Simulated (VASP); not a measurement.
# SrH2O2 in VASP: single point with PBE

Aim: the single point of SrH2O2 with PBE.

Everything below comes from runs of VASP 6.6.1. Logs are shortened: lines on timing, memory, paths and dates and some standing lists are left out, and cuts for length are marked.

### Step 1. The cell of the first run

The cell holds a slab with vacuum, 5 atoms: a = 4.162 Å, b = 4.162 Å, c = 29.838 Å, α = 90.00°, β = 90.00°, γ = 60.00°.

### Step 2. Single point, PBE

File INCAR:

```
PREC     = Accurate       # precision mode
ENCUT    = 520            # plane-wave cutoff, eV
EDIFF    = 1E-6           # SCF threshold, eV
ISMEAR   = 0              # smearing method
SIGMA    = 0.01           # smearing width, eV
LREAL    = False          # projectors in reciprocal space
LASPH    = True           # aspherical terms in the spheres
NELM     = 60             # most SCF steps
ALGO     = Normal         # electronic algorithm
ISIF     = 2              # what is computed and relaxed
LWAVE    = False          # write WAVECAR
LCHARG   = False          # write CHGCAR
LDIPOL   = True         
IDIPOL   = 3            
DIPOL    = 0.5 0.5 0.321
GGA      = PE             # functional
NBANDS   = 20             # bands
```

File KPOINTS:

```
Automatic mesh
0
Gamma
  7 7 1
```

File POSCAR:

```
SrH2O2
1.0
    4.1622521887      0.0000000000      0.0000000000
    2.0811260943      3.6046161323      0.0000000000
    0.0000000000      0.0000000000     29.8376177666
Sr O H
1 2 2
Direct
    0.6666666667      0.6666666667      0.3409292554
    0.0000000000      0.0000000000      0.3001909924
    0.3333333333      0.3333333333      0.3637442862
    0.0000000000      0.0000000000      0.2677025430
    0.3333333333      0.3333333333      0.3309246691
```

Potentials or basis: VASP PAW PBE potentials, release 64 (Sr_sv, O, H).

Started as:

```console
$ cat potpaw_PBE.64/Sr_sv/POTCAR potpaw_PBE.64/O/POTCAR potpaw_PBE.64/H/POTCAR > POTCAR
$ mpirun -np 1 vasp_std > vasp.out
```

OUTCAR:

```text
PREC = Accurate
   ENCUT = 520
   EDIFF = 1E-6
   ISMEAR = 0
   LREAL = False
   LASPH = True
   NELM = 60
   ISIF = 2
   GGA = PE

 ion  position               nearest neighbor table
   1  0.667  0.667  0.341-   5 2.42   5 2.42   5 2.42   3 2.50   3 2.50   3 2.50   2 2.69   2 2.69
                             2 2.69
   2  0.000  0.000  0.300-   4 0.97   1 2.69   1 2.69   1 2.69
   3  0.333  0.333  0.364-   5 0.98   1 2.50   1 2.50   1 2.50
   4  0.000  0.000  0.268-   2 0.97
   5  0.333  0.333  0.331-   3 0.98   1 2.42   1 2.42   1 2.42

  LATTYP: Found a hexagonal cell.
 ALAT       =     4.1622521886
 C/A-ratio  =     7.1686232392

  Lattice vectors:

 A1 = (  -2.0811260943,  -3.6046161323,   0.0000000000)
 A2 = (   4.1622521887,   0.0000000000,   0.0000000000)
 A3 = (   0.0000000000,   0.0000000000,  29.8376177666)

Analysis of symmetry for initial positions (statically):
=====================================================================
 Subroutine PRICEL returns:
 Original cell was already a primitive cell.

 Routine SETGRP: Setting up the symmetry group for a
 hexagonal supercell.

 Subroutine GETGRP returns: Found  6 space group operations
 (whereof  6 operations were pure point group operations)
 out of a pool of 24 trial point group operations.

The static configuration has the point symmetry C_3v.

Analysis of symmetry for dynamics (positions and initial velocities):
=====================================================================
 Subroutine PRICEL returns:
 Original cell was already a primitive cell.

 Routine SETGRP: Setting up the symmetry group for a
 hexagonal supercell.

 Subroutine GETGRP returns: Found  6 space group operations
 (whereof  6 operations were pure point group operations)
 out of a pool of 24 trial point group operations.

The dynamic configuration has the point symmetry C_3v.

 Subroutine INISYM returns: Found  6 space group operations
 (whereof  6 operations are pure point group operations),
 and found     1 'primitive' translations

----------------------------------------------------------------------------------------

                                     Primitive cell

  volume of cell :     447.6634

  direct lattice vectors                    reciprocal lattice vectors
     4.162252189  0.000000000  0.000000000     0.240254544 -0.138711025  0.000000000
     2.081126094  3.604616132  0.000000000     0.000000000  0.277422051  0.000000000
[... 83 lines left out ...]
   TEBEG  =    0.0;   TEEND  =   0.0 temperature during run
   PSTRESS=    0.0 pullay stress
   NELECT =      24.0000    total number of electrons
   NUPDOWN=      -1.0000    fix difference up-down
   EMIN   =  10.00;   EMAX   =-10.00  energy-range for DOS
   EFERMI =   0.00;   METHOD = LEGACY
   ISMEAR =     0;   SIGMA  =   0.01  broadening in eV -4-tet -1-fermi 0-gaus
   EFERMI_NEDOS =   21; number of points for ismear=-14 and -15
   IALGO  =     38    algorithm
   IMIX   =      4    mixing-type and parameters
     AMIX     =   0.40;   BMIX     =  1.00
     AMIX_MAG =   1.60;   BMIX_MAG =  1.00
  volume/ion in A,a.u.               =      89.53       604.20
  Fermi-wavevector in a.u.,A,eV,Ry     =   0.617298  1.166524  5.184589  0.381057
  Thomas-Fermi vector in A             =   1.675333
   LORBIT       =      0    0 simple, 1 ext, 2 COOP (PROOUT), +10 PAW based schemes
   GGA     = PE    functional components
   LHFCALC =     F    Hartree Fock is set to
   AEXX    =    0.0000 exact exchange contribution
   IVDW    =     0    specifies the selected vdW correction
   LEPSILON=     F    determine dielectric tensor
   LRPA    =     F    only Hartree local field effects (RPA)
 non-spin polarized calculation
 Gauss-broadening in eV      SIGMA  =   0.01
  energy-cutoff  :      520.00
  volume of cell :      447.66
 maximum number of plane-waves:     12105
   NGX = 15   NGY = 15   NGZ =111

 dipolmoment           0.000000      0.000000     -0.000003 electrons x Angstroem

 number of electron      24.0000002 magnetization

 dipolmoment           0.000000      0.000000      0.076372 electrons x Angstroem

 Free energy of the ion-electron system (eV)
  ---------------------------------------------------
  ext. energy  EPLUGINS =         0.00000000
  ---------------------------------------------------
  free energy    TOTEN  =       -26.68598753 eV

  energy without entropy =      -26.68598753  energy(sigma->0) =      -26.68598753

 E-fermi :  -4.6284     XC(G=0):  -1.5739

 val. band max:       -4.6841643019   @ k =   0.0000   0.0000   0.0000
 cond. band min:      -1.1428826679   @ k =   0.0000   0.0000   0.0000
 fundamental gap:      3.5412816340
 Fermi energy:        -4.6283542344

 k-point     1 :       0.0000    0.0000    0.0000
  band No.  band energies     occupation
      1     -36.9320      2.00000
      2     -21.9358      2.00000
      3     -21.5220      2.00000
      4     -18.9260      2.00000
      5     -18.8628      2.00000
      6     -18.8628      2.00000
[... 173 lines left out ...]
     19       3.6522      0.00000
     20       3.9285      0.00000

------------------------ aborting loop because EDIFF is reached ----------------------------------------

 vacuum level on the upper side and lower side of the slab       (xc-potential included)         0.446        -0.459

  FORCE on cell =-STRESS in cart. coord.  units (eV):
  Direction    XX          YY          ZZ          XY          YZ          ZX
  --------------------------------------------------------------------------------------
  -------------------------------------------------------------------------------------
  Total        0.1325810      0.1325810      0.2476144     -0.0000000     -0.0000000     -0.0000000
  in kB        0.4745045      0.4745045      0.8862065     -0.0000000     -0.0000000     -0.0000000
  external PRESSURE =       0.6117385 kB  Pullay stress =       0.0000000 kB

 VOLUME and BASIS-vectors are now :
 -----------------------------------------------------------------------------
  energy-cutoff  :      520.00
  volume of cell :      447.66
      direct lattice vectors                 reciprocal lattice vectors
     4.162252189  0.000000000  0.000000000     0.240254544 -0.138711025  0.000000000
     2.081126094  3.604616132  0.000000000     0.000000000  0.277422051  0.000000000
     0.000000000  0.000000000 29.837617767     0.000000000  0.000000000  0.033514740

 POSITION                                       TOTAL-FORCE (eV/Angst)
 -----------------------------------------------------------------------------------
      4.16225      2.40308     10.17252         0.000000      0.000000      0.023877
      0.00000      0.00000      8.95698        -0.000000     -0.000000      0.103094
      2.08113      1.20154     10.85326         0.000000     -0.000000      0.159596
      0.00000      0.00000      7.98761        -0.000000     -0.000000     -0.138256
      2.08113      1.20154      9.87400        -0.000000      0.000000     -0.148311
 -----------------------------------------------------------------------------------
    total drift:                                0.000001      0.000001      0.000270

  FREE ENERGIE OF THE ION-ELECTRON SYSTEM (eV)
  ---------------------------------------------------
  free  energy   TOTEN  =       -26.6859875319 eV

  energy  without entropy=      -26.6859875319  energy(sigma->0) =      -26.68598753

 vacuum level on the upper side and lower side of the slab         1.143         0.222
```

stdout:

```text
POSCAR found type information on POSCAR SrO H
 POSCAR found :  3 types and       5 ions
 scaLAPACK will be used
 LDA part: xc-table for (Slater+PW92), standard interpolation
 POSCAR, INCAR and KPOINTS ok, starting setup
 FFT: planning ... GRIDC
 FFT: planning ... GRID_SOFT
 FFT: planning ... GRID
 WAVECAR not read
 entering main loop
```

Wall time 2.9 min (1 thread of Intel Xeon Platinum 8488C (Sapphire Rapids), shared host); peak memory 0.53 GiB.

Results:

* Free energy: -26.6860 eV
* Largest force: 0.160 eV/Å
* Band gap on the k mesh: 3.54 eV, direct

Forces in eV/Å, atoms in the order of the input:
```
Sr   0.000  0.000  0.024
O    0.000  0.000  0.103
O    0.000  0.000  0.160
H    0.000  0.000 -0.138
H    0.000  0.000 -0.148
```

Levels at points of the mesh, in eV from the valence-band top:
```csv
k point,band 10,band 11,band 12,band 13,band 14,band 15
"(0.00, 0.00, 0.00)",-1.41,0.00,0.00,3.54,4.81,5.09
```
